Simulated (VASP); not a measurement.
# ZnTePbO with BLYP: from relaxation to properties, part 3 of 4

Wanted: the relaxed cell of ZnTePbO and its properties. The cell is invented: it takes the structure of a Materials Project entry for ZnCdTe2 (space group 160 there), with some of its atoms replaced by other elements, volume scaled by an estimate. It may not be a known or stable phase.

VASP 6.6.1; BLYP; plane waves and PAW (Pb_d, Te, Zn, O); invented cell.

So far, gap on the k-mesh (eV): step 2 (rough relaxation of the start cell) 1.38; step 3 (relaxing cell and atoms (BLYP)) 1.43. The relaxed cell has a = 4.338, c = 20.301 Å (conventional setting).

### 5. Band structure (BLYP)

The mesh alone shows little of the dispersion and can miss band extrema, so KPOINTS_OPT adds a path through the symmetry points after the self-consistent cycle.

INCAR reads:

```
SYSTEM = ZnTePbO
PREC = Accurate
ENCUT = 520
EDIFF = 1E-06
NELM = 100
ISMEAR = -1
SIGMA = 0.05
LREAL = .FALSE.
ALGO = Normal
GGA = B5
ALDAX = 1
AGGAX = 1
AGGAC = 1
ALDAC = 0
NBANDS = 33
LORBIT = 11
LWAVE = .FALSE.
LCHARG = .FALSE.
KPAR = 2
```

POSCAR reads:

```
ZnTePbO
1.0
    2.1688472546      1.2521845630      6.7670364440
   -2.1688472546      1.2521845630      6.7670364440
    0.0000000000     -2.5043691261      6.7670364440
Pb Te Zn O
1 1 1 1
Direct
    0.0243430258      0.0243430258      0.0243430258
    0.8641109757      0.8641109757      0.8641109757
    0.4802215922      0.4802215922      0.4802215922
    0.3813244062      0.3813244062      0.3813244062
```

KPOINTS reads:

```
Automatic mesh
0
Gamma
6 6 6
0 0 0
```

KPOINTS_OPT reads:

```
Line mode
16
Line-mode
Reciprocal
  0.00000000   0.00000000   0.00000000 GAMMA
  0.50000000   0.00000000   0.00000000 L

  0.50000000   0.00000000   0.00000000 L
  0.50000000   0.18949364  -0.18949364 B1

  0.81050636   0.50000000   0.18949364 B
  0.50000000   0.50000000   0.50000000 Z

  0.50000000   0.50000000   0.50000000 Z
  0.00000000   0.00000000   0.00000000 GAMMA

  0.00000000   0.00000000   0.00000000 GAMMA
  0.34474682   0.00000000  -0.34474682 X

  0.65525318   0.34474682   0.00000000 Q
  0.50000000   0.50000000   0.00000000 F

  0.50000000   0.50000000   0.00000000 F
  0.65525318   0.65525318   0.18949364 P1

  0.65525318   0.65525318   0.18949364 P1
  0.50000000   0.50000000   0.50000000 Z

  0.50000000   0.00000000   0.00000000 L
  0.81050636   0.34474682   0.34474682 P
```

PAW data sets: Pb_d, Te, Zn and O (PBE family, release 64).

The run is started by

```
$ mpirun -np 2 vasp_std
```

The log of the run:

```text
[... set-up lines as in an earlier step ...]
 entering main loop
       N       E                     dE             d eps       ncg     rms          rms(c)
DAV:   1     0.338600168994E+03    0.33860E+03   -0.16108E+04  2112   0.122E+03
DAV:   2     0.240288143008E+02   -0.31457E+03   -0.29436E+03  2120   0.325E+02
DAV:   3    -0.156313809350E+02   -0.39660E+02   -0.38849E+02  2579   0.121E+02
DAV:   4    -0.171569008145E+02   -0.15255E+01   -0.15208E+01  2452   0.250E+01
DAV:   5    -0.172053689064E+02   -0.48468E-01   -0.48463E-01  2773   0.480E+00    0.109E+01
DAV:   6    -0.142172754908E+02    0.29881E+01   -0.91891E+00  3381   0.435E+01    0.671E+00
DAV:   7    -0.139435060767E+02    0.27377E+00   -0.39156E+00  2261   0.102E+01    0.310E+00
DAV:   8    -0.139204328784E+02    0.23073E-01   -0.67164E-01  2362   0.420E+00    0.124E+00
DAV:   9    -0.139202191866E+02    0.21369E-03   -0.39457E-02  2484   0.160E+00    0.487E-01
DAV:  10    -0.139213833890E+02   -0.11642E-02   -0.14673E-02  2618   0.108E+00    0.242E-01
DAV:  11    -0.139209013176E+02    0.48207E-03   -0.33490E-03  2669   0.384E-01    0.540E-02
DAV:  12    -0.139209681077E+02   -0.66790E-04   -0.67728E-04  2302   0.158E-01    0.401E-02
DAV:  13    -0.139209633344E+02    0.47734E-05   -0.47641E-05  2682   0.458E-02    0.205E-02
DAV:  14    -0.139209662914E+02   -0.29570E-05   -0.52884E-06  2200   0.157E-02    0.152E-02
DAV:  15    -0.139209629167E+02    0.33746E-05   -0.11819E-05  2895   0.280E-02    0.199E-03
DAV:  16    -0.139209630408E+02   -0.12413E-06   -0.16859E-06  1998   0.669E-03
   1 F= -.13920963E+02 E0= -.13920963E+02  d E =-.723818E-07
 Start KPOINTS_OPT (optional k-point list driver)
k-point batch [1-32\144]
       N       E                     dE             ncg
DAV:   1     0.481045209373E+04   -0.21919E+05     2112
DAV:   2    -0.508580742759E+04   -0.98963E+04     2161
DAV:   3    -0.629917181715E+04   -0.12134E+04     2544
DAV:   4    -0.634671016924E+04   -0.47538E+02     2520
DAV:   5    -0.634826538020E+04   -0.15552E+01     2992
DAV:   6    -0.634830703701E+04   -0.41657E-01     2631
DAV:   7    -0.634830936431E+04   -0.23273E-02     3207
DAV:   8    -0.634830937924E+04   -0.14933E-04     2154
DAV:   9    -0.634830937986E+04   -0.61823E-06     1806
[...]
k-point batch [129-144\144]
       N       E                     dE             ncg
DAV:   1     0.130639586759E+05   -0.15752E+05     1056
DAV:   2     0.811263979522E+04   -0.49513E+04     1056
DAV:   3     0.752767706726E+04   -0.58496E+03     1325
DAV:   4     0.750475335739E+04   -0.22924E+02     1200
DAV:   5     0.750401197795E+04   -0.74138E+00     1440
DAV:   6     0.750398252926E+04   -0.29449E-01     1331
DAV:   7     0.750398123851E+04   -0.12907E-02     1592
DAV:   8     0.750398123098E+04   -0.75379E-05     1142
DAV:   9     0.750398123082E+04   -0.15513E-06      944
```

Wall time 12 min (2 MPI ranks of Intel Xeon Platinum 8488C (Sapphire Rapids), shared host); peak memory 0.92 GiB.

From OUTCAR (step 5):

```text
   k-points           NKPTS =     32   k-points in BZ     NKDIM =     32   number of bands    NBANDS=     33

   NELECT =      38.0000    total number of electrons

 E-fermi :   4.0712

 k-point     2 :       0.1667    0.0000   -0.0000
  band No.  band energies     occupation
    ...
     15       0.7796      2.00000
     16       1.0160      2.00000
     17       2.0636      2.00000
     18       2.2632      2.00000
     19       3.0579      2.00000
     20       6.2710      0.00000
     21       6.6176      0.00000
     22       7.0999      0.00000
     23       7.5247      0.00000
     24       8.6693      0.00000
    ...

  Total       -0.0064721     -0.0064721     -0.0043532      0.0000000      0.0000000      0.0000000
  in kB       -0.0940394     -0.0940394     -0.0632516      0.0000000      0.0000000      0.0000000
  external PRESSURE =      -0.0837768 kB  Pullay stress =       0.0000000 kB

 POSITION                                       TOTAL-FORCE (eV/Angst)
 -----------------------------------------------------------------------------------
      0.00000     -0.00000      0.49419         0.000000     -0.000000      0.007781
      0.00000     -0.00000     17.54241         0.000000     -0.000000      0.004570
      0.00000     -0.00000      9.74903         0.000000      0.000000     -0.008999
      0.00000     -0.00000      7.74131         0.000000      0.000000     -0.003351
 -----------------------------------------------------------------------------------
    total drift:                               -0.000000     -0.000000      0.001723

  FREE ENERGIE OF THE ION-ELECTRON SYSTEM (eV)
  ---------------------------------------------------
  free  energy   TOTEN  =       -13.9209630408 eV

  energy  without entropy=      -13.9209629685  energy(sigma->0) =      -13.92096300

[... 9 parts as in an earlier step ...]

[... 7 further parts left out ...]
```

Spin-orbit coupling is off here; with elements this heavy it splits and shifts levels by tenths of an eV or more.

Numbers from this step:

```yaml
bands: 33
pressure: -0.008378 GPa
least_gap_on_mesh_and_path: 1.365 eV
least_direct_gap_on_mesh_and_path: 1.779 eV
conduction_bottom_at_k: 0.6449, 0.6449, 0.2102
```

The electronic bands at the labelled points (eV, zero at the valence-band top; v1 is the highest filled band, c1 the lowest empty one):

| point | v4 | v3 | v2 | v1 | c1 | c2 | c3 | c4 |
| --- | --- | --- | --- | --- | --- | --- | --- | --- |
| Γ | -2.44 | -1.15 | 0.00 | 0.00 | 2.16 | 3.65 | 3.98 | 3.98 |
| 0.47 of the way | -2.53 | -1.65 | -1.15 | -0.52 | 2.60 | 3.21 | 3.72 | 4.28 |
| L | -2.72 | -2.62 | -1.03 | -0.61 | 1.91 | 2.95 | 3.14 | 4.59 |
| 0.47 of the way | -2.65 | -2.37 | -1.53 | -0.46 | 2.24 | 2.96 | 3.29 | 4.36 |
| B1 | -2.58 | -2.21 | -1.57 | -0.45 | 1.93 | 2.67 | 3.41 | 4.84 |
| jump to B | -2.58 | -2.21 | -1.57 | -0.45 | 1.93 | 2.67 | 3.41 | 4.84 |
| 0.47 of the way | -2.30 | -1.79 | -1.03 | -0.76 | 1.66 | 2.68 | 4.02 | 4.42 |
| Z | -2.42 | -1.23 | -0.08 | -0.08 | 1.70 | 2.63 | 4.16 | 4.16 |
| 0.53 of the way | -2.43 | -1.17 | -0.04 | -0.04 | 2.06 | 3.00 | 4.06 | 4.06 |
| Γ | -2.44 | -1.15 | 0.00 | 0.00 | 2.16 | 3.65 | 3.98 | 3.98 |
| 0.47 of the way | -2.50 | -1.73 | -1.21 | -0.82 | 2.52 | 3.43 | 3.87 | 4.30 |
| X | -2.60 | -2.23 | -1.60 | -0.44 | 2.09 | 2.58 | 3.38 | 4.81 |
| jump to Q | -2.60 | -2.23 | -1.60 | -0.44 | 2.09 | 2.58 | 3.38 | 4.81 |
| 0.47 of the way | -2.27 | -1.97 | -1.39 | -0.81 | 1.64 | 2.37 | 3.98 | 4.28 |
| F | -2.34 | -1.60 | -1.24 | -0.91 | 1.43 | 1.94 | 3.46 | 4.82 |
| 0.53 of the way | -2.35 | -1.79 | -1.08 | -0.91 | 1.40 | 2.03 | 3.50 | 4.80 |
| P1 | -2.39 | -2.04 | -0.93 | -0.89 | 1.39 | 2.22 | 3.56 | 4.75 |
| 0.47 of the way | -2.43 | -1.70 | -0.91 | -0.56 | 1.63 | 2.69 | 3.66 | 4.51 |
| Z | -2.42 | -1.23 | -0.08 | -0.08 | 1.70 | 2.63 | 4.16 | 4.16 |
| jump to L | -2.72 | -2.62 | -1.03 | -0.61 | 1.91 | 2.95 | 3.14 | 4.59 |
| 0.47 of the way | -2.57 | -2.51 | -1.00 | -0.67 | 1.69 | 2.68 | 3.46 | 4.63 |
| P | -2.39 | -2.04 | -0.93 | -0.89 | 1.39 | 2.22 | 3.56 | 4.75 |

Of the projections kept (Pb, Te, Zn, O), the largest for each band there; the rest of the weight can lie on other orbitals:

| point | v4 | v3 | v2 | v1 | c1 | c2 | c3 | c4 |
| --- | --- | --- | --- | --- | --- | --- | --- | --- |
| Γ | O 0.84 | O 0.55 | Te 0.80 | Te 0.80 | Zn 0.59 | Pb 0.61 | Pb 0.88 | Pb 0.88 |
| L | O 0.39 | O 0.57 | Te 0.75 | O 0.54 | Pb 0.57 | Zn 0.42 | Pb 0.30 | Pb 0.58 |
| B1 | Te 0.55 | O 0.61 | Te 0.48 | O 0.59 | Pb 0.58 | Pb 0.56 | Pb 0.53 | Zn 0.36 |
| B | Te 0.55 | O 0.61 | Te 0.48 | O 0.59 | Pb 0.58 | Pb 0.56 | Pb 0.53 | Zn 0.36 |
| Z | O 0.85 | Te 0.47 | Te 0.81 | Te 0.81 | O 0.38 | Zn 0.52 | Pb 0.80 | Pb 0.80 |
| Γ | O 0.84 | O 0.55 | Te 0.80 | Te 0.80 | Zn 0.59 | Pb 0.61 | Pb 0.88 | Pb 0.88 |

The path lowers the gap by 0.06 eV against the mesh alone, so a band edge lies off the mesh.

### 6. Density of states (BLYP)

A density of states needs more k-points than a total energy; ISMEAR = -5 takes tetrahedra, and LORBIT projects the states on the PAW spheres. The mesh is finer than in the run before.

INCAR, as its differences from that of step 5:

```diff
@@ -5,3 +5,3 @@
 NELM = 100
-ISMEAR = -1
+ISMEAR = -5
 SIGMA = 0.05
@@ -19 +19,2 @@
 KPAR = 2
+NEDOS = 2001
```

POSCAR is that of step 5.

KPOINTS reads:

```
Automatic mesh
0
Gamma
9 9 9
0 0 0
```

The run is started by

```
$ mpirun -np 2 vasp_std
```

The log of the run:

```text
[... set-up lines as in an earlier step ...]
 entering main loop
       N       E                     dE             d eps       ncg     rms          rms(c)
DAV:   1     0.340626579267E+03    0.34063E+03   -0.16024E+04  5610   0.122E+03
DAV:   2     0.233561304637E+02   -0.31727E+03   -0.29652E+03  5683   0.327E+02
DAV:   3    -0.156864359210E+02   -0.39043E+02   -0.38291E+02  6825   0.121E+02
DAV:   4    -0.171610513745E+02   -0.14746E+01   -0.14709E+01  6635   0.247E+01
DAV:   5    -0.172091164357E+02   -0.48065E-01   -0.48061E-01  7450   0.479E+00    0.109E+01
DAV:   6    -0.142294036409E+02    0.29797E+01   -0.92932E+00  9050   0.435E+01    0.672E+00
DAV:   7    -0.139470466111E+02    0.28236E+00   -0.38699E+00  6031   0.102E+01    0.311E+00
DAV:   8    -0.139247530399E+02    0.22294E-01   -0.68101E-01  6233   0.422E+00    0.125E+00
DAV:   9    -0.139244818139E+02    0.27123E-03   -0.40034E-02  6649   0.161E+00    0.492E-01
DAV:  10    -0.139256625045E+02   -0.11807E-02   -0.15248E-02  7189   0.110E+00    0.247E-01
DAV:  11    -0.139251452628E+02    0.51724E-03   -0.35174E-03  6958   0.393E-01    0.547E-02
DAV:  12    -0.139252133399E+02   -0.68077E-04   -0.71808E-04  6078   0.165E-01    0.415E-02
DAV:  13    -0.139252089482E+02    0.43917E-05   -0.48729E-05  7242   0.481E-02    0.223E-02
DAV:  14    -0.139252116871E+02   -0.27389E-05   -0.53799E-06  5861   0.156E-02    0.163E-02
DAV:  15    -0.139252078966E+02    0.37905E-05   -0.13609E-05  7927   0.300E-02    0.222E-03
DAV:  16    -0.139252080382E+02   -0.14164E-06   -0.19382E-06  5291   0.747E-03
   1 F= -.13925208E+02 E0= -.13925208E+02  d E =0.000000E+00
```

It took 8.3 min on 2 MPI ranks; peak memory 1.2 GiB.

Parts of OUTCAR (step 6):

```text
   k-points           NKPTS =     85   k-points in BZ     NKDIM =     85   number of bands    NBANDS=     33

   NELECT =      38.0000    total number of electrons

 E-fermi :   3.3675

 k-point     1 :       0.0000    0.0000    0.0000
  band No.  band energies     occupation
    ...
     15       0.9245      2.00000
     16       0.9245      2.00000
     17       2.2191      2.00000
     18       3.3652      2.00000
     19       3.3652      2.00000
     20       5.5248      0.00000
     21       7.0127      0.00000
     22       7.3507      0.00000
     23       7.3507      0.00000
     24       8.6967      0.00000
    ...

  Total       -0.0222604     -0.0222604      0.0031348      0.0000000     -0.0000000      0.0000000
  in kB       -0.3234413     -0.3234413      0.0455483      0.0000000     -0.0000000      0.0000000
  external PRESSURE =      -0.2004448 kB  Pullay stress =       0.0000000 kB

 POSITION                                       TOTAL-FORCE (eV/Angst)
 -----------------------------------------------------------------------------------
      0.00000     -0.00000      0.49419         0.000000     -0.000000      0.010639
      0.00000     -0.00000     17.54241         0.000000     -0.000000      0.002193
      0.00000     -0.00000      9.74903         0.000000      0.000000     -0.007943
      0.00000     -0.00000      7.74131         0.000000      0.000000     -0.004889
 -----------------------------------------------------------------------------------
    total drift:                               -0.000000     -0.000000      0.001712

  FREE ENERGIE OF THE ION-ELECTRON SYSTEM (eV)
  ---------------------------------------------------
  free  energy   TOTEN  =       -13.9252080382 eV

  energy  without entropy=      -13.9252080382  energy(sigma->0) =      -13.92520804

[... 6 parts as in an earlier step ...]

[... 10 further parts left out ...]
```

This step gave:

- irreducible k-points: 85
- free energy (TOTEN): -13.93 eV
- Fermi energy: 3.368 eV
- pressure: -0.02004 GPa
- conduction bottom at k: -0.3333, -0.3333, 0.2222
- least direct gap at k: 0.4444, 0.4444, 0.4444
- gap on the k-mesh: 1.383 eV
- least direct gap on the k-mesh: 1.806 eV

The density of states has structure finer than the step of the table below, so its rows give means over 0.25 eV, whole bins alone (the curve runs from -5.79 to 7.44 eV). Peaks (eV: height): total -4.386: 5.41, -2.624: 5.47, -2.319: 9.03, -1.167: 6.05, -0.744: 5.39, 3.662: 6.17, 4.441: 5.92; Zn d -4.386: 0.114, -4.082: 0.137, -3.438: 0.095, -2.319: 0.306, -1.167: 0.254, -0.828: 0.159, 6.915: 0.065.

States under -5.8 eV and over 7.4 eV are left out, among them most of the Zn d (centred near -6.3 eV) states. The density of states by energy, zero at the valence-band top; means over each step; values in states/eV/cell:

| energy (eV) | total | Zn d |
| --- | --- | --- |
| -4.75 | 0 | 0 |
| -4.50 | 1.92 | 0.0410 |
| -4.25 | 2.69 | 0.0819 |
| -4.00 | 2.31 | 0.0781 |
| -3.75 | 0.965 | 0.0336 |
| -3.50 | 1.24 | 0.0474 |
| -3.25 | 2.13 | 0.0668 |
| -3.00 | 2.74 | 0.0629 |
| -2.75 | 2.93 | 0.0702 |
| -2.50 | 5.39 | 0.151 |
| -2.25 | 4.67 | 0.161 |
| -2.00 | 1.94 | 0.0662 |
| -1.75 | 1.89 | 0.0632 |
| -1.50 | 2.35 | 0.0938 |
| -1.25 | 4.22 | 0.174 |
| -1.00 | 3.02 | 0.109 |
| -0.75 | 4.63 | 0.132 |
| -0.50 | 2.58 | 0.0698 |
| -0.25 | 0.777 | 0.0398 |
| 0.00 | 0.139 | 0.00743 |
| 0.25 | 0 | 0 |
| 0.50 | 0 | 0 |
| 0.75 | 0 | 0 |
| 1.00 | 0 | 0 |
| 1.25 | 5.7e-4 | 3.6e-6 |
| 1.50 | 0.925 | 0.00973 |
| 1.75 | 2.07 | 0.0222 |
| 2.00 | 2.16 | 0.0165 |
| 2.25 | 2.49 | 0.0166 |
| 2.50 | 2.35 | 0.0203 |
| 2.75 | 2.42 | 0.0261 |
| 3.00 | 2.22 | 0.0270 |
| 3.25 | 1.91 | 0.0172 |
| 3.50 | 2.18 | 0.0216 |
| 3.75 | 4.90 | 0.0381 |
| 4.00 | 0.838 | 0.00448 |
| 4.25 | 2.56 | 0.00995 |
| 4.50 | 4.49 | 0.0180 |
| 4.75 | 0.746 | 0.00361 |
| 5.00 | 0.0141 | 2.7e-4 |
| 5.25 | 1.77 | 0.0266 |
| 5.50 | 3.07 | 0.0493 |
| 5.75 | 2.59 | 0.0490 |
| 6.00 | 1.44 | 0.0250 |
| 6.25 | 1.25 | 0.0205 |
| 6.50 | 2.80 | 0.0505 |
| 6.75 | 2.63 | 0.0466 |
| 7.00 | 2.59 | 0.0535 |
| 7.25 | 1.85 | 0.0332 |

The gap on this mesh is 1.38 eV.

(Part 3 of 4 ends here.)

[Lines on the potential files, build, host, timing and source positions are cut from VASP's logs without a mark.]

[Logs are printed without paths, hosts, clocks, repeated set-up lines and the standing remarks that a program may print on its own settings, such as how far it seeks lower states.]

[Hosts, paths, dates, database ids (printed as entryN), source tags and the programs' standing remarks are cut or masked in the printed files.]

[A measured line is paired with the nearest computed mode of its activity, which favours agreement.]

[In band tables of VASP the shares of atoms and orbitals are scaled to a sum of 1 inside the atoms' spheres.]
